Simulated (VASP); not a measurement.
# ScSi2 (P6/mmm) in VASP: further runs, part 2 of 2

VASP 6.6.1.

## 4. Relaxation of cell and atoms, PBE, target pressure 15 GPa, at which the enthalpy is minimised

This run uses another cell than the first one, of 14.88 Å³/atom, 1.079 times its volume.

Input file INCAR:

```
SYSTEM = ScSi2
PREC = Accurate ; ENCUT = 600
EDIFF = 1E-7 ; ISMEAR = 0
SIGMA = 0.1 ; LREAL = .FALSE.
LASPH = .TRUE. ; NELM = 100
ALGO = Normal ; ISIF = 3
LWAVE = .FALSE. ; LCHARG = .FALSE.
GGA = PE ; IBRION = 2
NSW = 70 ; EDIFFG = -0.008
PSTRESS = 150.0
```

Input file KPOINTS:

```
Automatic mesh
0
G
  12 12 12
  0 0 0
```

Input file POSCAR:

```
ScSi2
1.0
    3.8908222462      0.0000000000      0.0000000000
   -1.9454111231      3.3695509068      0.0000000000
    0.0000000000      0.0000000000      3.4059757207
Sc Si
1 2
Direct
    0.0000000000      0.0000000000      0.0000000000
    0.3333333333      0.6666666667      0.5000000000
    0.6666666667      0.3333333333      0.5000000000
```

On the command line:

```console
> cat potpaw_PBE.64/Sc_sv/POTCAR potpaw_PBE.64/Si/POTCAR > POTCAR
> mpirun -np 1 vasp_std > vasp.out
```

Run time: 3.9 min. Hardware: 1 thread of AMD EPYC 7R43 (Zen 3), shared host; peak memory 0.21 GiB.

The run converged. Its results:

```yaml
Free_energy: -17.9660 eV
Relaxed_volume: 14.95 Å³/atom
Relaxed_cell: a = 3.915 Å, b = 3.915 Å, c = 3.379 Å, α = 90.00°, β = 90.00°, γ = 120.00°
Space_group_after_relaxing_to_0.05_Å: P6/mmm (No. 191)
Energy_change_on_relaxing_the_enthalpy_is_what_falls: -7.6 meV/atom
Ionic_steps: 5
Pressure_after_relaxing: 15.0 GPa
Band_gap_on_the_k_mesh: none (metal or under the smearing width)
```

Step by step:
```
step  energy change (eV)  largest force (eV/Å)  pressure (GPa)  volume (Å³)
   1              0.0000                0.0000           16.15        44.65
   2             -0.0660                0.0000           13.42        45.34
   3             -0.0408                0.0000           14.53        45.06
   4             -0.0272                0.0000           14.87        44.90
   5             -0.0229                0.0000           14.97        44.86
```

Final structure:
```
Sc Si
1.0
     3.91501    0.00000    0.00000
    -1.95750    3.39050    0.00000
     0.00000    0.00000    3.37927
Sc Si
1 2
Cartesian
  0.0000 0.0000 0.0000
  0.0000 2.2603 1.6896
  1.9575 1.1302 1.6896
```

Levels at points of the mesh, in eV from the Fermi level:
```csv
k point,band 5,band 6,band 7,band 8,band 9,band 10,band 11,band 12,band 13
"(0.00, 0.00, 0.00)",-13.30,-4.14,-4.14,-1.44,-1.12,-1.10,0.56,0.56,2.01
"(0.50, 0.00, 0.00)",-10.75,-9.66,-4.63,-3.13,-1.43,1.44,1.66,1.98,2.37
"(0.00, 0.00, 0.50)",-11.65,-7.15,-2.53,-2.53,-1.76,-1.76,0.00,0.00,1.32
"(0.50, 0.00, 0.50)",-10.17,-8.00,-4.90,-4.52,-4.07,-0.19,2.30,2.51,3.25
```

Caveat: the cell is relaxed towards a set pressure, so the enthalpy falls and the energy may rise. Zero-point motion and thermal expansion aren't in these numbers.

## 5. Single point, PBE

This run uses another cell than the first one, of 16.45 Å³/atom, 1.193 times its volume.

Input file INCAR:

```
SYSTEM = ScSi2
  ALGO = Normal
  EDIFF = 1E-6
  ENCUT = 520
  GGA = PE
  ISIF = 2
  ISMEAR = 0
  LASPH = .TRUE.
  LCHARG = .FALSE.
  LREAL = .FALSE.
  LWAVE = .FALSE.
  NBANDS = 16
  NELM = 100
  PREC = Accurate
  SIGMA = 0.1
```

Input file KPOINTS:

```
k-points
0
G
  12 12 12
  0 0 0
```

Input file POSCAR:

```
ScSi2
1.0
    4.0058569811      0.0000000000      0.0000000000
   -2.0029284906      3.4691739096      0.0000000000
    0.0000000000      0.0000000000      3.5519200344
Sc Si
1 2
Direct
    0.0000000000      0.0000000000      0.0000000000
    0.3333333333      0.6666666667      0.5000000000
    0.6666666667      0.3333333333      0.5000000000
```

Potentials or basis: VASP PAW PBE potentials, release 64 (Sc_sv, Si).

On the command line:

```console
> cat potpaw_PBE.64/Sc_sv/POTCAR potpaw_PBE.64/Si/POTCAR > POTCAR
> mpirun -np 1 vasp_std > vasp.out
```

OUTCAR:

```text
SYSTEM = ScSi2
   EDIFF = 1E-6
   ENCUT = 520
   GGA = PE
   ISIF = 2
   ISMEAR = 0
   LASPH = .TRUE.
   LREAL = .FALSE.
   NELM = 100
   PREC = Accurate

 ion  position               nearest neighbor table
   1  0.000  0.000  0.000-   2 2.92   3 2.92   2 2.92   3 2.92   3 2.92   3 2.92   2 2.92   2 2.92
                             3 2.92   3 2.92   2 2.92   2 2.92
   2  0.333  0.667  0.500-   3 2.31   3 2.31   3 2.31   1 2.92   1 2.92   1 2.92   1 2.92   1 2.92
                             1 2.92
   3  0.667  0.333  0.500-   2 2.31   2 2.31   2 2.31   1 2.92   1 2.92   1 2.92   1 2.92   1 2.92
[... 651 lines left out ...]
     16      12.8432      0.00000

 [... further k-points ...]
[... 5 lines left out ...]
  --------------------------------------------------------------------------------------
  -------------------------------------------------------------------------------------
  Total        0.9243422      0.9243422      0.9630505     -0.0000000      0.0000000     -0.0000000
  in kB       30.0025835     30.0025835     31.2589908     -0.0000000      0.0000000     -0.0000000
  external PRESSURE =      30.4213859 kB  Pullay stress =       0.0000000 kB

 VOLUME and BASIS-vectors are now :
 -----------------------------------------------------------------------------
  energy-cutoff  :      520.00
  volume of cell :       49.36
      direct lattice vectors                 reciprocal lattice vectors
     4.005856981  0.000000000  0.000000000     0.249634474  0.144126531  0.000000000
    -2.002928491  3.469173910  0.000000000     0.000000000  0.288253061  0.000000000
     0.000000000  0.000000000  3.551920034     0.000000000  0.000000000  0.281537870

 POSITION                                       TOTAL-FORCE (eV/Angst)
 -----------------------------------------------------------------------------------
      0.00000      0.00000      0.00000        -0.000000      0.000000      0.000000
     -0.00000      2.31278      1.77596         0.000000     -0.000000      0.000000
      2.00293      1.15639      1.77596        -0.000000      0.000000     -0.000000
 -----------------------------------------------------------------------------------
    total drift:                                0.000000     -0.000000      0.000000

  FREE ENERGIE OF THE ION-ELECTRON SYSTEM (eV)
  ---------------------------------------------------
  free  energy   TOTEN  =       -18.2077710011 eV

  energy  without entropy=      -18.2021220877  energy(sigma->0) =      -18.20494654
```

OSZICAR:

```text
N       E                     dE             d eps       ncg     rms          rms(c)
DAV:   1     0.113792564407E+03    0.11379E+03   -0.80402E+03  4272   0.110E+03
DAV:   2    -0.144498155407E+02   -0.12824E+03   -0.12524E+03  4328   0.321E+02
DAV:   3    -0.199303685973E+02   -0.54806E+01   -0.52797E+01  6584   0.622E+01
DAV:   4    -0.200422880874E+02   -0.11192E+00   -0.11169E+00  5456   0.908E+00
DAV:   5    -0.200455856090E+02   -0.32975E-02   -0.32973E-02  6496   0.150E+00    0.954E+00
DAV:   6    -0.182497270474E+02    0.17959E+01   -0.63724E+00  7120   0.250E+01    0.367E+00
DAV:   7    -0.182235236179E+02    0.26203E-01   -0.20202E-01  5368   0.318E+00    0.215E+00
DAV:   8    -0.182087188421E+02    0.14805E-01   -0.36545E-02  6448   0.190E+00    0.384E-01
DAV:   9    -0.182079301725E+02    0.78867E-03   -0.97372E-03  6592   0.107E+00    0.163E-01
DAV:  10    -0.182081040293E+02   -0.17386E-03   -0.49613E-03  6512   0.713E-01    0.109E-01
DAV:  11    -0.182077713771E+02    0.33265E-03   -0.17888E-03  6512   0.434E-01    0.187E-02
DAV:  12    -0.182077713890E+02   -0.11867E-07   -0.21547E-05  5040   0.337E-02    0.103E-02
DAV:  13    -0.182077710011E+02    0.38790E-06   -0.18980E-06  4448   0.148E-02
   1 F= -.18207771E+02 E0= -.18204947E+02  d E =-.564891E-02
```

stdout:

```text
POSCAR found type information on POSCAR ScSi
 POSCAR found :  2 types and       3 ions
 scaLAPACK will be used
 LDA part: xc-table for (Slater+PW92), standard interpolation
 POSCAR, INCAR and KPOINTS ok, starting setup
 FFT: planning ... GRIDC
 FFT: planning ... GRID_SOFT
 FFT: planning ... GRID
 WAVECAR not read
 entering main loop
```

Wall time 79 s (1 thread of AMD EPYC 7R43 (Zen 3), shared host); peak memory 0.2 GiB.

What came out:

```
Free energy            : -18.2078 eV
Pressure               : 3.0 GPa
Band gap on the k mesh : none (metal or under the smearing width)
```

## 6. Summary

| task | cell | cutoff (eV) | target pressure | gap on the mesh (eV) | pressure (GPa) |
| --- | --- | --- | --- | --- | --- |
| relaxation of cell and atoms | relaxed to 30 GPa | 600 | 30 GPa | none | 30.0 |
| single point | P6/mmm, 14.94 Å³/atom | 520 | - | none | 15.0 |
| relaxation of cell and atoms | relaxed to 15 GPa | 600 | 15 GPa | none | 15.0 |
| single point | P6/mmm, 16.45 Å³/atom | 520 | - | none | 3.0 |

Alike in all rows: level PBE; potentials or basis VASP PAW PBE potentials, release 64 (Sc_sv, Si); no spin polarisation; k mesh 12 × 12 × 12; smearing gaussian 0.1 eV.

Caveats: the cell is relaxed towards a set pressure, so the enthalpy falls and the energy may rise (some runs); so large a pressure means that the cell lies far from this level's equilibrium, or that cutoff or potentials fall short (some runs).

Absolute energies hang on the potentials; compare differences alone.
